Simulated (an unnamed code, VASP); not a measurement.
## CdSnAs2: VASP beside the unnamed code

Aim: how closely do two programs agree when they are given the same cell, functional and k mesh? The cell is taken from a series of runs on this material, whose earlier steps may have relaxed, scaled, displaced or heated it; both programs get it as it stands.

Method: plane waves, with VASP 6.6.1 beside it; PBE0, in the unnamed code.

### Step 1. The starting structure

Symmetry: I-42d, No. 122, tetragonal system. Conventional cell: a = 6.094 Å, b = 6.094 Å, c = 11.918 Å, α = 90.00°, β = 90.00°, γ = 90.00°. Cd has 4 As at 2.62 Å nearest. Nearest to Sn lie 4 As at 2.62 Å. As has 2 Sn at 2.62 Å and 2 Cd at 2.62 Å nearest. Farther neighbours are not listed.

### Step 2. VASP: single point, PBE0

With cell and atoms fixed, the geometry can't cause a difference; cores, projectors, grids and the points listed under the comparison can.

Lines of VASP's logs that name or quote its potential files are left out.

The run reads the wave functions of an earlier VASP run, which isn't shown here.

File INCAR:

```
SYSTEM = CdSnAs2
PREC = Accurate
ENCUT = 400
EDIFF = 1E-06
NELM = 100
ISMEAR = -1
SIGMA = 0.02
LREAL = .FALSE.
ALGO = Normal
LHFCALC = .TRUE.
AEXX = 0.25
GGA = PE
LASPH = .TRUE.
NBANDS = 44
PRECFOCK = Fast
LORBIT = 11
LWAVE = .FALSE.
LCHARG = .FALSE.
KPAR = 8
NCORE = 2
ISIF = 2
```

File POSCAR:

```
CdSnAs2
1.0
   -3.0471000000      3.0471000000      5.9591000000
    3.0471000000     -3.0471000000      5.9591000000
    3.0471000000      3.0471000000     -5.9591000000
Cd Sn As
2 2 4
Direct
    0.0000000000      0.0000000000      0.0000000000
    0.7500000000      0.2500000000      0.5000000000
    0.2500000000      0.7500000000      0.5000000000
    0.5000000000      0.5000000000      0.0000000000
    0.6247372906      0.6250000000      0.4997372906
    0.3750000000      0.8747372906      0.9997372906
    0.1252627094      0.1250000000      0.5002627094
    0.8750000000      0.3752627094      0.0002627094
```

File KPOINTS:

```
Automatic mesh
0
Gamma
4 4 4
0 0 0
```

PAW data sets: Cd, Sn_d and As (PBE family, release 64).

On the command line:

```sh
mpirun -np 16 vasp_std
```

Numbers of over 12 decimals in the logs are rounded to 6 here.

The program printed:

```text
[banner, memory and clock lines left out]
running   16 mpi-ranks, on    1 nodes
 distrk:  each k-point on    2 cores,    8 groups
 distr:  one band on    2 cores,    1 groups

 POSCAR found type information on POSCAR CdSnAs
 POSCAR found :  3 types and       8 ions
 LDA part: xc-table for (Slater+PW92), standard interpolation
 found WAVECAR, reading the header
 POSCAR, INCAR and KPOINTS ok, starting setup
 FFT: planning ... GRIDC
 FFT: planning ... GRID_SOFT
 FFT: planning ... GRID
 reading WAVECAR
 the WAVECAR file was read successfully
 initial charge from wavefunction
 entering main loop
       N       E                     dE             d eps       ncg     rms          rms(c)
DAV:   1    -0.380822464077E+02   -0.38082E+02   -0.23810E+00  1168   0.968E+00    0.451E+00
DAV:   2    -0.381310154160E+02   -0.48769E-01   -0.28219E-01  1284   0.346E+00    0.295E+00
DAV:   3    -0.381411969978E+02   -0.10182E-01   -0.23851E-02  1632   0.910E-01    0.183E+00
DAV:   4    -0.381402991500E+02    0.89785E-03   -0.26654E-03  1380   0.248E-01    0.106E+00
DAV:   5    -0.381397500913E+02    0.54906E-03   -0.49907E-04  1292   0.103E-01    0.619E-01
DAV:   6    -0.381395685739E+02    0.18152E-03   -0.15055E-04  1216   0.621E-02    0.361E-01
DAV:   7    -0.381395096218E+02    0.58952E-04   -0.41732E-05  1224   0.336E-02    0.209E-01
DAV:   8    -0.381394918374E+02    0.17784E-04   -0.12843E-05  1124   0.166E-02    0.120E-01
DAV:   9    -0.381394872955E+02    0.45419E-05   -0.42398E-06  1000   0.956E-03    0.685E-02
DAV:  10    -0.381394866321E+02    0.66333E-06   -0.13037E-06   680   0.599E-03
   1 F= -.38139487E+02 E0= -.38139487E+02  d E =-.280759E-10
```

From OUTCAR (step 2):

```text
ion  position               nearest neighbor table
   1  0.000  0.000  0.000-   7 2.62   6 2.62   8 2.62   5 2.62
   2  0.750  0.250  0.500-   8 2.62   5 2.62   7 2.62   6 2.62
   3  0.250  0.750  0.500-   6 2.62   7 2.62   8 2.62   5 2.62
   4  0.500  0.500  0.000-   5 2.62   7 2.62   8 2.62   6 2.62
   5  0.625  0.625  0.500-   4 2.62   3 2.62   2 2.62   1 2.62
   6  0.375  0.875  1.000-   3 2.62   4 2.62   1 2.62   2 2.62
   7  0.125  0.125  0.500-   3 2.62   4 2.62   1 2.62   2 2.62
   8  0.875  0.375  0.000-   3 2.62   4 2.62   2 2.62   1 2.62

  LATTYP: Found a body centered tetragonal cell.
 ALAT       =     6.0942000000
 C/A-ratio  =     1.9556627613

 Subroutine GETGRP returns: Found  8 space group operations
 (whereof  4 operations were pure point group operations)

The static configuration has the point symmetry S_4 .
 The point group associated with its full space group is D_2d.

 Found     13 irreducible k-points:

   k-points           NKPTS =     13   k-points in BZ     NKDIM =     64   number of bands    NBANDS=     44

   dimension x,y,z NGX =    48 NGY =   48 NGZ =   48
   dimension x,y,z NGXF=    96 NGYF=   96 NGZF=   96

   ENCUT  =  400.0 eV  29.40 Ry    5.42 a.u.  11.99 11.99 11.99*2*pi/ulx,y,z

   NELECT =      72.0000    total number of electrons

 k-points in reciprocal lattice and weights: Automatic mesh
   0.00000000  0.00000000  0.00000000       0.016
   0.25000000  0.00000000  0.00000000       0.125
   0.50000000  0.00000000  0.00000000       0.062
   0.25000000  0.25000000  0.00000000       0.125
   0.50000000  0.25000000  0.00000000       0.250
  -0.25000000  0.25000000  0.00000000       0.062
   0.50000000  0.50000000  0.00000000       0.031
   0.25000000  0.25000000  0.25000000       0.031
  -0.25000000  0.25000000  0.25000000       0.062
   0.50000000  0.50000000  0.25000000       0.062
  -0.25000000  0.50000000  0.25000000       0.125
  -0.25000000 -0.25000000  0.25000000       0.031
   0.50000000  0.50000000  0.50000000       0.016

  exchange ACFDT corr.  =         0.00000000  see jH, gK, PRB 81, 115126

 average (electrostatic) potential at core
       1 -31.2273       2 -31.2273       3 -97.3860       4 -97.3860       5 -46.7225
       6 -46.7225       7 -46.7225       8 -46.7225

 E-fermi :   3.2815

 k-point     1 :       0.0000    0.0000    0.0000
  band No.  band energies     occupation
    ...
     32       0.2900      2.00000
     33       0.2900      2.00000
     34       2.6945      2.00000
     35       2.6945      2.00000
     36       2.8264      2.00000
     37       3.6822      0.00000
     38       5.2911      0.00000
     39       5.8369      0.00000
     40       7.2514      0.00000
     41       7.2514      0.00000
    ...

 k-point     2 :       0.2500    0.0000    0.0000
  band No.  band energies     occupation
    ...
     32       0.3945      2.00000
     33       0.4655      2.00000
     34       0.8366      2.00000
     35       1.9829      2.00000
     36       2.4398      2.00000
     37       5.3708      0.00000
     38       6.1525      0.00000
     39       6.2857      0.00000
     40       6.8082      0.00000
     41       6.9586      0.00000
    ...

 k-point     3 :       0.5000    0.0000    0.0000
  band No.  band energies     occupation
    ...
     32       0.2389      2.00000
     33       0.4831      2.00000
     34       1.0054      2.00000
     35       1.3211      2.00000
     36       1.8480      2.00000
     37       6.0395      0.00000
     38       6.3174      0.00000
     39       6.6407      0.00000
     40       7.5277      0.00000
     41       7.7503      0.00000
    ...

  Total        1.1493105      1.1493105      1.4392324      0.0000000      0.0000000      0.0000000
  in kB        8.3202018      8.3202018     10.4190332      0.0000000      0.0000000      0.0000000
  external PRESSURE =       9.0198123 kB  Pullay stress =       0.0000000 kB

  energy-cutoff  :      400.00
  volume of cell :      221.32
      direct lattice vectors                 reciprocal lattice vectors
    -3.047100000  3.047100000  5.959100000     0.000000000  0.164090447  0.083905288
     3.047100000 -3.047100000  5.959100000     0.164090447  0.000000000  0.083905288
     3.047100000  3.047100000 -5.959100000     0.164090447  0.164090447  0.000000000

 POSITION                                       TOTAL-FORCE (eV/Angst)
 -----------------------------------------------------------------------------------
      0.00000      0.00000      0.00000        -0.000000     -0.000000      0.000000
      0.00000      3.04710      2.97955        -0.000000      0.000000     -0.000000
      3.04710      0.00000      2.97955        -0.000000      0.000000      0.000000
      0.00000      0.00000      5.95910        -0.000000      0.000000     -0.000000
      1.52355      1.52195      4.46932        -0.000000     -0.327462      0.000000
      4.56905      1.52355      1.48977        -0.327462     -0.000000      0.000000
      1.52355      1.52515     -1.48978        -0.000000      0.327462     -0.000000
     -1.52195      1.52355      7.44888         0.327462      0.000000     -0.000000
 -----------------------------------------------------------------------------------
    total drift:                                0.000029      0.000018      0.000011

  FREE ENERGIE OF THE ION-ELECTRON SYSTEM (eV)
  ---------------------------------------------------
  free  energy   TOTEN  =       -38.1394866321 eV

  energy  without entropy=      -38.1394866321  energy(sigma->0) =      -38.13948663

 total charge
# of ion       s       p       d       tot
------------------------------------------
    1        0.470   0.368   9.554  10.392
    2        0.470   0.368   9.554  10.392
    3        1.131   1.170  10.034  12.335
    4        1.131   1.170  10.034  12.335
    5        1.239   1.577   0.026   2.842
    6        1.239   1.577   0.026   2.842
    7        1.239   1.577   0.026   2.842
    8        1.239   1.577   0.026   2.842
--------------------------------------------------
tot          8.159   9.385  39.278  56.822

[... 3 further parts left out ...]
```

The run ends at a pressure of 0.90 GPa, with forces up to 0.33 eV/Å.

(Part 1 of 2 ends here.)

[Lines on the potential files, build, host, timing and source positions are cut from VASP's logs without a mark.]

[Logs are printed without paths, hosts, clocks, repeated set-up lines and the standing remarks that a program may print on its own settings, such as how far it seeks lower states.]

[Hosts, paths, dates, database ids (printed as entryN), source tags and the programs' standing remarks are cut or masked in the printed files.]

[VASP runs that did not converge can be left out without a line of their own.]
